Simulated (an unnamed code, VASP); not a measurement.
# MnS (Browneite): VASP beside the unnamed code

One calculation is typed for both programs; each brings its own data sets and cutoff. How far apart do they land?

Calculated with the unnamed code; plane waves, with VASP 6.6.1 beside it; single point at PBEsol.

## (1) The starting structure

Symmetry: F-43m, No. 216, cubic system. The conventional cell has a = 5.600 Å, b = 5.600 Å, c = 5.600 Å, α = 90.00°, β = 90.00°, γ = 90.00°. Nearest to Mn lie 4 S at 2.42 Å. Nearest to S lie 4 Mn at 2.42 Å. Farther neighbours and most contacts between anions are not listed.

Structure file:

```cif
data_structure
_symmetry_space_group_name_H-M 'P 1'
_symmetry_Int_Tables_number 1
_cell_length_a 3.9598
_cell_length_b 3.9598
_cell_length_c 7.9196
_cell_angle_alpha 60.000
_cell_angle_beta 60.000
_cell_angle_gamma 60.000
_cell_volume 87.81
loop_
_atom_site_label
_atom_site_type_symbol
_atom_site_fract_x
_atom_site_fract_y
_atom_site_fract_z
_atom_site_occupancy
Mn1 Mn 0.00000 0.00000 0.00000 1
Mn2 Mn 0.00000 0.00000 0.50000 1
S3 S 0.75000 0.75000 0.37500 1
S4 S 0.75000 0.75000 0.87500 1
```

## (2) VASP: single point, PBEsol

With cell and atoms fixed, the geometry can't cause a difference; cores, projectors, grids and the points listed under the comparison can.

Lines of VASP's logs that name or quote its potential files are left out.

The input, INCAR:

```
SYSTEM = MnS
PREC = Accurate
ENCUT = 400
EDIFF = 1E-05
NELM = 100
ISMEAR = 0
SIGMA = 0.05
LREAL = .FALSE.
ALGO = Normal
GGA = PS
NBANDS = 27
ISPIN = 2
MAGMOM = 4 -4 0 0
LMAXMIX = 4
LORBIT = 11
LWAVE = .FALSE.
LCHARG = .FALSE.
KPAR = 4
```

The input, POSCAR:

```
MnS
1.0
    0.0000000000      2.8000000000      2.8000000000
    2.8000000000      0.0000000000      2.8000000000
    5.6000000000      5.6000000000      0.0000000000
Mn S
2 2
Direct
    0.0000000000      0.0000000000      0.0000000000
    0.0000000000      0.0000000000      0.5000000000
    0.7500000000      0.7500000000      0.3750000000
    0.7500000000      0.7500000000      0.8750000000
```

The input, KPOINTS:

```
Automatic mesh
0
Gamma
6 6 6
0 0 0
```

The projector-augmented-wave data sets are Mn_pv and S (PBE family, release 64).

Run with:

```
> mpirun -np 4 vasp_std
```

Numbers of over 12 decimals in the logs are rounded to 6 here.

The program printed:

```text
[banner, memory and clock lines left out]
running    4 mpi-ranks, on    1 nodes
 distrk:  each k-point on    1 cores,    4 groups
 distr:  one band on    1 cores,    1 groups

 POSCAR found type information on POSCAR MnS
 POSCAR found :  2 types and       4 ions
|                                                                             |
|               ----> ADVICE to this user running VASP <----                  |
|                                                                             |
|     You enforced a specific xc type in the INCAR file but a different       |
|     [... a line on the potential file left out ...]
|     I HOPE YOU KNOW WHAT YOU ARE DOING!                                     |
|                                                                             |

 LDA part: xc-table for (Slater+PW92), standard interpolation
 POSCAR, INCAR and KPOINTS ok, starting setup
 FFT: planning ... GRIDC
 FFT: planning ... GRID_SOFT
 FFT: planning ... GRID
 WAVECAR not read
 entering main loop
       N       E                     dE             d eps       ncg     rms          rms(c)
DAV:   1     0.312424979210E+03    0.31242E+03   -0.18576E+04  3960   0.120E+03
DAV:   2    -0.752662836331E+01   -0.31995E+03   -0.30861E+03  3563   0.355E+02
DAV:   3    -0.318223397304E+02   -0.24296E+02   -0.23932E+02  4036   0.102E+02
DAV:   4    -0.324624091786E+02   -0.64007E+00   -0.63825E+00  4020   0.169E+01
DAV:   5    -0.324750220607E+02   -0.12613E-01   -0.12609E-01  4164   0.265E+00    0.146E+01
DAV:   6    -0.302330706215E+02    0.22420E+01   -0.24606E+01  4005   0.464E+01    0.153E+01
DAV:   7    -0.299579620804E+02    0.27511E+00   -0.37042E+00  3729   0.214E+01    0.834E+00
DAV:   8    -0.299722907740E+02   -0.14329E-01   -0.34932E-01  4277   0.365E+00    0.447E+00
DAV:   9    -0.299554131292E+02    0.16878E-01   -0.66243E-02  3827   0.250E+00    0.621E-01
DAV:  10    -0.299612195121E+02   -0.58064E-02   -0.22706E-02  3817   0.119E+00    0.231E-01
DAV:  11    -0.299619115030E+02   -0.69199E-03   -0.16795E-03  3738   0.235E-01    0.136E-01
DAV:  12    -0.299619988900E+02   -0.87387E-04   -0.44990E-04  3863   0.107E-01    0.113E-01
DAV:  13    -0.299620212268E+02   -0.22337E-04   -0.31966E-05  3362   0.436E-02    0.689E-02
DAV:  14    -0.299620395126E+02   -0.18286E-04   -0.23680E-05  3190   0.375E-02    0.140E-02
DAV:  15    -0.299620444474E+02   -0.49348E-05   -0.44326E-06  2073   0.163E-02
   1 F= -.29962044E+02 E0= -.29962044E+02  d E =-.174652E-19  mag=     0.0000
```

OUTCAR, selected parts (step 2):

```text
ion  position               nearest neighbor table
   1  0.000  0.000  0.000-   4 2.42   4 2.42   3 2.42   4 2.42
   2  0.000  0.000  0.500-   3 2.42   3 2.42   3 2.42   4 2.42
   3  0.750  0.750  0.375-   1 2.42   2 2.42   2 2.42   2 2.42
   4  0.750  0.750  0.875-   1 2.42   2 2.42   1 2.42   1 2.42

  LATTYP: Found a trigonal (rhomboedric) cell.
 ALAT       =     6.8585712798
 COS(alpha) =     0.8333333333

 Subroutine GETGRP returns: Found  6 space group operations
 (whereof  6 operations were pure point group operations)

The static configuration has the point symmetry C_3v.

 Found     32 irreducible k-points:

   k-points           NKPTS =     32   k-points in BZ     NKDIM =     32   number of bands    NBANDS=     27

   dimension x,y,z NGX =    28 NGY =   28 NGZ =   54
   dimension x,y,z NGXF=    56 NGYF=   56 NGZF=  108

   ENCUT  =  400.0 eV  29.40 Ry    5.42 a.u.   6.46  6.46 12.91*2*pi/ulx,y,z

   NELECT =      38.0000    total number of electrons

 k-points in reciprocal lattice and weights: Automatic mesh
   0.00000000  0.00000000  0.00000000       0.005
   0.16666667  0.00000000  0.00000000       0.028
   0.33333333  0.00000000  0.00000000       0.028
   0.50000000  0.00000000  0.00000000       0.014
   0.16666667  0.16666667  0.00000000       0.028
   0.33333333  0.16666667  0.00000000       0.056
   0.50000000  0.16666667  0.00000000       0.056
  -0.33333333  0.16666667  0.00000000       0.056
  -0.16666667  0.16666667  0.00000000       0.028
[...]
0.00000000  0.00000000  0.50000000       0.005
   0.50000000  0.00000000  0.50000000       0.014

 average (electrostatic) potential at core
       1 -70.5543       2 -70.5543       3 -87.4809       4 -87.4809

 E-fermi :   4.2790

 spin component 1
 k-point     1 :       0.0000    0.0000    0.0000
  band No.  band energies     occupation
    ...
     15       1.6570      1.00000
     16       1.6570      1.00000
     17       3.0715      1.00000
     18       3.9725      1.00000
     19       3.9725      1.00000
     20       5.3114      0.00000
     21       5.3114      0.00000
     22       5.6291      0.00000
     23       6.5950      0.00000
     24       6.9411      0.00000
    ...

 k-point     2 :       0.1667    0.0000    0.0000
  band No.  band energies     occupation
    ...
     15       1.5614      1.00000
     16       1.6433      1.00000
     17       2.8201      1.00000
     18       3.3288      1.00000
     19       3.7090      1.00000
     20       5.1981      0.00000
     21       5.2834      0.00000
     22       6.0800      0.00000
     23       6.5197      0.00000
     24       6.7697      0.00000
    ...

 k-point     3 :       0.3333    0.0000    0.0000
  band No.  band energies     occupation
    ...
     15       1.4588      1.00000
     16       1.6125      1.00000
     17       2.2213      1.00000
     18       2.8502      1.00000
     19       3.2202      1.00000
     20       4.9442      0.00000
     21       5.3168      0.00000
     22       5.6188      0.00000
     23       6.0752      0.00000
     24       6.3647      0.00000
    ...

 k-point     4 :       0.5000    0.0000    0.0000
  band No.  band energies     occupation
    ...
     15       1.5936      1.00000
     16       1.6143      1.00000
     17       1.8667      1.00000
     18       2.7325      1.00000
     19       2.9795      1.00000
     20       4.9032      0.00000
     21       5.2626      0.00000
     22       5.4259      0.00000
     23       5.7924      0.00000
     24       6.0805      0.00000
    ...

 k-point     5 :       0.1667    0.1667    0.0000
  band No.  band energies     occupation
    ...
     15       1.5368      1.00000
     16       1.6256      1.00000
     17       2.8511      1.00000
     18       3.3231      1.00000
     19       3.6825      1.00000
     20       5.1296      0.00000
     21       5.3796      0.00000
     22       6.0846      0.00000
     23       6.4540      0.00000
     24       6.6399      0.00000
    ...

 k-point     6 :       0.3333    0.1667    0.0000
  band No.  band energies     occupation
    ...
     15       1.4456      1.00000
     16       1.6162      1.00000
     17       2.5263      1.00000
     18       2.8467      1.00000
     19       3.2387      1.00000
     20       5.0078      0.00000
     21       5.2400      0.00000
     22       5.7709      0.00000
     23       6.0581      0.00000
     24       6.4046      0.00000
    ...

  Total       -3.0248921     -3.0248921     -3.0248921     -0.8420937      0.8420937      0.8420937
  in kB      -55.1933025    -55.1933025    -55.1933025    -15.3651539     15.3651539     15.3651539
  external PRESSURE =     -55.1933025 kB  Pullay stress =       0.0000000 kB

  energy-cutoff  :      400.00
  volume of cell :       87.81
      direct lattice vectors                 reciprocal lattice vectors
     0.000000000  2.800000000  2.800000000    -0.178571429  0.178571429  0.178571429
     2.800000000  0.000000000  2.800000000     0.178571429 -0.178571429  0.178571429
     5.600000000  5.600000000  0.000000000     0.089285714  0.089285714 -0.089285714

 POSITION                                       TOTAL-FORCE (eV/Angst)
 -----------------------------------------------------------------------------------
      0.00000      0.00000      0.00000         0.198070      0.198070     -0.198070
      2.80000      2.80000      0.00000         0.198070      0.198070     -0.198070
      4.20000      4.20000      4.20000        -0.198070     -0.198070      0.198070
      7.00000      7.00000      4.20000        -0.198070     -0.198070      0.198070
 -----------------------------------------------------------------------------------
    total drift:                               -0.000367     -0.000367      0.000396

  FREE ENERGIE OF THE ION-ELECTRON SYSTEM (eV)
  ---------------------------------------------------
  free  energy   TOTEN  =       -29.9620444474 eV

  energy  without entropy=      -29.9620444474  energy(sigma->0) =      -29.96204445

 total charge
# of ion       s       p       d       tot
------------------------------------------
    1        0.259   6.206   4.929  11.393
    2        0.259   6.206   4.929  11.393
    3        1.309   2.406   0.000   3.714
    4        1.309   2.406   0.000   3.714
--------------------------------------------------
tot          3.135  17.222   9.857  30.215

 magnetization (x)
# of ion       s       p       d       tot
------------------------------------------
    1        0.032   0.049   4.070   4.151
    2       -0.032  -0.049  -4.070  -4.151
    3       -0.004  -0.032   0.000  -0.036
    4        0.004   0.032   0.000   0.036
--------------------------------------------------
tot          0.000   0.000   0.000   0.000

[... 1 further part left out ...]
```

The magnetic state follows from one typed start and may not be the lowest. LASPH is off, so gradient terms of the non-spherical density inside the spheres are left out; for open d or f shells this can shift gaps and moments.

## (3) the unnamed code: single point, PBEsol

The unnamed code runs on its default PAW (the set named soft_2) files.

The same cell, functional, mesh and smearing now go to the unnamed code, which takes its cutoff from its data sets.

The input, input.yaml:

```yaml
crystal:
  lattice:
    - [0.0, 2.8, 2.8]
    - [2.8, 0.0, 2.8]
    - [5.6, 5.6, 0.0]
  atoms:
    - { symbol: Mn, position: [0.0, 0.0, 0.0], spin: 4.0 }
    - { symbol: Mn, position: [0.0, 0.0, 0.5], spin: -4.0 }
    - { symbol: S, position: [0.75, 0.75, 0.375] }
    - { symbol: S, position: [0.75, 0.75, 0.875] }
hamiltonian:
  xc: pbesol
  pseudopotentials: { kind: paw }
magnetization:
  spin_polarized: true
kpoints:
  mp_grid: { grid: [6, 6, 6] }
scf:
  occupations: { method: gaussian, width: 0.05 }
  n_extra_bands: 11
output:
  forces: true
  stress: true
  eigenvalues: true
  write_density: true
  write_potential: true
  elf: true
  volumetric_format: npy
```

Run with:

```
> dft run input.yaml --threads 2 --pin off --max-ram 4608MiB --backend cpu --events-out ev --progress --plain --runs-dir out
```

The program printed:

```text
scf.n_extra_bands = 11 over 21 filled bands (N_el = 42.0): the run solves 32 bands
Engine: dft, x86_64-unknown-linux-gnu
Pseudopotentials: kind: paw
Pseudopotential: Mn, paw, valence charge 15, recommended cutoff 420 eV (normal), Mn.paw
Pseudopotential: S, paw, valence charge 6, recommended cutoff 420 eV (normal), S.paw
Functional definition: PBEsol
  exchange = pbesol_x
  correlation = pbesol_c
Crystal: 4 atoms, lattice volume = 87.808 Å³
Basis set: ecut = 420 eV, 1731 PW (Γ), exchange–correlation on 54×54×108 points (8 copies of the dense FFT grid, shifted against one another)
Bands: 32, of which v1, the nominal top of the filled ones, is band 21 counted from 1 (20 counted from 0)
Symmetry: 6 space group operations
Space group: R3m (ITA 160), of the structure as read, at distance tolerance 4.4e-5 Å
Magnetic group: BNS 160.68 (UNI 1298), of the structure as read, at distance tolerance 4.4e-5 Å
k-points: 32 of 216 (time reversal used)
Non-local potential: Mn, projectors of the file, l = 0: 3, l = 1: 2, l = 2: 3, l = 3: 1
Non-local potential: S, projectors of the file, l = 0: 2, l = 1: 2, l = 2: 2
PAW form: soft (Blöchl's): semilocal exchange-correlation on the pseudo side does not see the compensation charge
PAW frozen core: Mn, regenerated for the run's functional, and the local potential with it (the file was generated under x = pbe(κ = 0.804, μ = 0.219515), c = pbe(β = 0.066725))
PAW frozen core: S, regenerated for the run's functional, and the local potential with it (the file was generated under x = pbe(κ = 0.804, μ = 0.219515), c = pbe(β = 0.066725))
PAW one-centre angular grid: Mn, 590 points (default); XC on 64 Gauss nodes
PAW one-centre angular grid: S, 110 points (default); XC on 64 Gauss nodes
Initial density: superposition of atomic densities (chi_scale 0.1, normalization cell, long waves kept (reshape's long-wave potential 0.00 eV rms))
Starting moments: Σ|m| = 8 μB on 2 of 4 sites
Starting magnetic order: antiferromagnet; a translation exchanges its spin sublattices: spin-degenerate at every k-point
Initial wavefunctions: pseudopotential atomic-orbital guess
Functional: x = pbesol(κ = 0.804, μ = 0.123457), c = pbesol(β = 0.046)
SCF iter   1: F=—  HF=-9508.756976 eV  |F-HF|=—  |Δ(HF+E_count)|=         —  Δρ=5.27e-2 (↑5.27e-2 ↓5.27e-2)  dr2=4.19e0  dr2_m=1.22e0  M=0.000 μB ∫|m|=9.070 μB  β_m=0.30  ethr=3.10e-3  ⟨swp⟩=4.9  Hψ=3943  notcnv=0  defer=1
Mixer restart at iter 1: flushing history
preconditioner: auto → Resta (q_TF=auto, 2.413 Å⁻¹)  ε∞=6.8  [insulator: Δε(μ)=0.589 eV  Ē_g=8.416 eV  σ=0.050 eV  W_gap=1.00  n_scr=22 (ndim 8)  ℏωp=20.2 eV  f_vac=0.000  D(μ)=0.00/eV (n_scr^D=0)  ε∞_Penn≈6.8]
spin=Collinear: Resta preconditioning applied to the charge; magnetization (m = ρ↑ − ρ↓) channel mixes plain (no charge-response kernel on spin).
SCF iter   2: F=—  HF=-9508.873707 eV  |F-HF|=—  |Δ(HF+E_count)|=   1.17e-1  Δρ=2.76e-2 (↑2.76e-2 ↓2.76e-2)  dr2=1.03e0  dr2_m=4.15e-1  M=0.000 μB ∫|m|=9.099 μB  β_m=0.44  ethr=3.10e-3  ⟨swp⟩=3.4  Hψ=1979  notcnv=0  defer=179
SCF iter   3: F=—  HF=-9509.068054 eV  |F-HF|=—  |Δ(HF+E_count)|=   1.94e-1  Δρ=8.42e-3 (↑8.42e-3 ↓8.42e-3)  dr2=1.85e-1  dr2_m=2.86e-2  M=0.000 μB ∫|m|=9.097 μB  β_m=0.57  ethr=2.45e-3  ⟨swp⟩=2.0  Hψ=1360  notcnv=0  defer=179
SCF iter   4: F=—  HF=-9509.073587 eV  |F-HF|=—  |Δ(HF+E_count)|=   5.53e-3  Δρ=2.88e-3 (↑2.88e-3 ↓2.88e-3)  dr2=1.95e-2  dr2_m=2.29e-3  M=0.000 μB ∫|m|=9.107 μB  β_m=0.79  ethr=4.39e-4  ⟨swp⟩=2.8  Hψ=1777  notcnv=0  defer=164
SCF iter   5: F=—  HF=-9509.076394 eV  |F-HF|=—  |Δ(HF+E_count)|=   2.81e-3  Δρ=4.76e-4 (↑4.76e-4 ↓4.76e-4)  dr2=7.75e-4  dr2_m=1.27e-5  M=0.000 μB ∫|m|=9.122 μB  β_m=0.89  ethr=4.64e-5  ⟨swp⟩=2.0  Hψ=1564  notcnv=0  defer=164
SCF iter   6: F=—  HF=-9509.077198 eV  |F-HF|=—  |Δ(HF+E_count)|=   8.04e-4  Δρ=1.70e-4 (↑1.70e-4 ↓1.70e-4)  dr2=6.41e-5  dr2_m=7.40e-6  M=0.000 μB ∫|m|=9.123 μB  β_m=0.95  ethr=1.85e-6  ⟨swp⟩=2.0  Hψ=1409  notcnv=0  defer=164
SCF iter   7: F=—  HF=-9509.077295 eV  |F-HF|=—  |Δ(HF+E_count)|=   9.70e-5  Δρ=4.03e-5 (↑4.03e-5 ↓4.03e-5)  dr2=2.41e-6  dr2_m=8.00e-7  M=0.000 μB ∫|m|=9.122 μB  β_m=0.97  ethr=1.53e-7  ⟨swp⟩=2.0  Hψ=1422  notcnv=0  defer=164
SCF iter   8: F=—  HF=-9509.077299 eV  |F-HF|=—  |Δ(HF+E_count)|=   3.96e-6  Δρ=5.17e-6 (↑5.17e-6 ↓5.17e-6)  dr2=6.72e-8  dr2_m=4.24e-9  M=0.000 μB ∫|m|=9.123 μB  β_m=0.96  ethr=5.75e-9  ⟨swp⟩=2.0  Hψ=1412  notcnv=0  defer=164
SCF iter   9: F=-9509.077299 eV  HF=-9509.077299 eV  |F-HF|=7.19e-9  |Δ(HF+E_count)|=   1.59e-7  Δρ=1.90e-6 (↑1.90e-6 ↓1.90e-6)  dr2=8.69e-9  dr2_m=2.63e-10  M=0.000 μB ∫|m|=9.123 μB  ethr=1.60e-10  ⟨swp⟩=10.4  Hψ=7245  notcnv=0
SCF 1 converged in 9 iterations: F = -9509.077299 eV  dr2 = 8.69e-9
  greatest PAW one-centre occupation: 1.003 electrons in one spin orbital (limit 2), on the Mn atom at site 1 (counted from 0), in its partial waves of l = 1
SCF converged after 9 iterations
Magnetization: 0.0000 μB (21.0000 up, 21.0000 down)
Absolute magnetization: 9.1232 μB (∫|ρ↑−ρ↓|, with the PAW one-centre terms)
Spin contamination: 4.6607 ħ² per cell (⟨S²⟩ above its minimum at these occupations)
Per-site moments (μB) at R_I (Å): [(3.997107, 1.000259), (-3.997107, 1.000259), (-0.056346, 1.000259), (0.056346, 1.000259)]
Free energy (F): -9509.077299 eV
Harris-Foulkes:  -9509.077299 eV  (|F-HF|=7.19e-9)
Internal energy: -9509.077299 eV  (E = F + TS)
E sigma→0 (E₀):  -9509.077299 eV
Fermi energy:    7.302911 eV
--- Per-component energies (eV) ---
  E_band       = -714.894818
  E_kinetic    = 810.135540
  E_local      = -5593.803280  (includes V_loc(G=0)·N_el)
  E_nonlocal   = 561.315788
  E_hartree    = 2292.625148
  E_xc         = -411.131536
  E_vxc        = -455.819775  (∫ρ·V_xc dr)
  E_paw        = -3720.487813  (= ΣΔE_a)
  E_vpaw       = -621.980716  (= ΣTr[D̂ρ^β])
  E_aug_tail   = -0.000016  (compensation charges beyond the density's cutoff)
  E_ewald      = -3448.194329
  E_core_change = 0.463199  (= ΣΔE_core)
  E_smearing   = -0.000000  (= −TS)
  E_closure    = 0.000000  (closes the sum)
  Σ components = -9509.077299   (vs F -9509.077299, Δ=0.00e0)
--- Forces (eV/Å), atoms counted from 1 ---
  atom   1  Mn     0.19814989     0.19814989    -0.19814989
  atom   2  Mn     0.19814989     0.19814989    -0.19814989
  atom   3  S     -0.19815358    -0.19815358     0.19815358
  atom   4  S     -0.19815358    -0.19815358     0.19815358
  max |Σ_I F_I| component: 7.38e-6 eV/Å
--- Stress (GPa, compression-positive) ---
       -5.233510      -1.540482       1.540482
       -1.540482      -5.233510       1.540482
        1.540482       1.540482      -5.233510
  P = ⅓ Tr σ = -5.2335 GPa (-52.335 kbar)
--- Band table (eV; the first three rows and the last of 64) ---
  k-point 0 ↑: bands = [... 17 lower, 4.6269, 6.0428, 6.9431, 6.9431, 8.2934, 8.2934, 8.5754, 9.5712, ... 7 higher]
  k-point 1 ↑: bands = [... 17 lower, 4.6052, 6.0048, 6.9364, 6.9364, 8.3173, 8.3173, 8.7231, 9.5702, ... 7 higher]
  k-point 2 ↑: bands = [... 17 lower, 4.5602, 5.9541, 6.9234, 6.9234, 8.3652, 8.3652, 8.9143, 9.7017, ... 7 higher]
  k-point 31 ↓: bands = [... 17 lower, 4.7251, 5.1295, 5.3501, 5.3857, 7.6690, 8.1912, 8.5684, 8.6569, ... 7 higher]
```

Run time: 5.5 s. Hardware: 2 threads of Intel Xeon Platinum 8375C at 2.90GHz (Ice Lake), shared host; peak memory 0.49 GiB; 10 s of CPU time.

Reading the cycles: dr2 is the Hartree energy of the density residual (eV), the measure of convergence; HF is the Harris–Foulkes estimate of the energy, which meets the free energy F at convergence.

The run ends at a pressure of -5.23 GPa, with forces up to 0.34 eV/Å.

## (4) Differences

Known differences besides the potentials themselves: the data sets hold 42 valence electrons in the unnamed code (default PAW (the set named soft_2) files) and 38 in VASP; the cutoff is 420 eV in the unnamed code and 400 eV in VASP; the unnamed code makes its cores anew for this functional, VASP keeps those of its PBE data sets; VASP leaves aspherical gradient terms in its spheres out (LASPH is not set), the unnamed code keeps them; site moments are counted in spheres of each program's own size. Total energies have different zeros and are not compared.

Both answers:

| quantity | unnamed code | VASP | difference |
| --- | --- | --- | --- |
| pressure (GPa) | -5.23 | -5.52 | +0.29 |
| gap on the k mesh (eV) | 0.724 | 0.721 | +0.003 |
| moment on Mn1 (μB) | 4.00 | 4.15 | -0.15 |
| moment on Mn2 (μB) | -4.00 | -4.15 | +0.15 |
| moment on S3 (μB) | -0.06 | -0.04 | -0.02 |
| moment on S4 (μB) | 0.06 | 0.04 | +0.02 |

Forces (eV/Å; atoms numbered as in POSCAR):

| atom | unnamed code x, y, z | VASP x, y, z |
| --- | --- | --- |
| Mn1 | 0.198, 0.198, -0.198 | 0.198, 0.198, -0.198 |
| Mn2 | 0.198, 0.198, -0.198 | 0.198, 0.198, -0.198 |
| S3 | -0.198, -0.198, 0.198 | -0.198, -0.198, 0.198 |
| S4 | -0.198, -0.198, 0.198 | -0.198, -0.198, 0.198 |

The forces differ by 0.1 meV/Å r.m.s., which is 0.0 % of the r.m.s. force of 0.20 eV/Å (both taken over all components). A gap on the mesh is an upper bound, since the band edges may lie between its points.

## (5) Summary of results

| Item | Value |
| --- | --- |
| difference in gap on the k mesh (single point, PBEsol) | 0.0028 eV |

The difference in gap on the k mesh is 0.0028 eV (single point, PBEsol), within the 0.08 eV picked in this series as the mark of a large difference. Such differences can come from data sets, numerical settings and the points named under the comparisons, not from the functional's error against experiment.

[Lines on the potential files, build, host, timing and source positions are cut from VASP's logs without a mark.]

[Logs are printed without paths, hosts, clocks, repeated set-up lines and the standing remarks that a program may print on its own settings, such as how far it seeks lower states.]

[Hosts, paths, dates, database ids (printed as entryN), source tags and the programs' standing remarks are cut or masked in the printed files.]
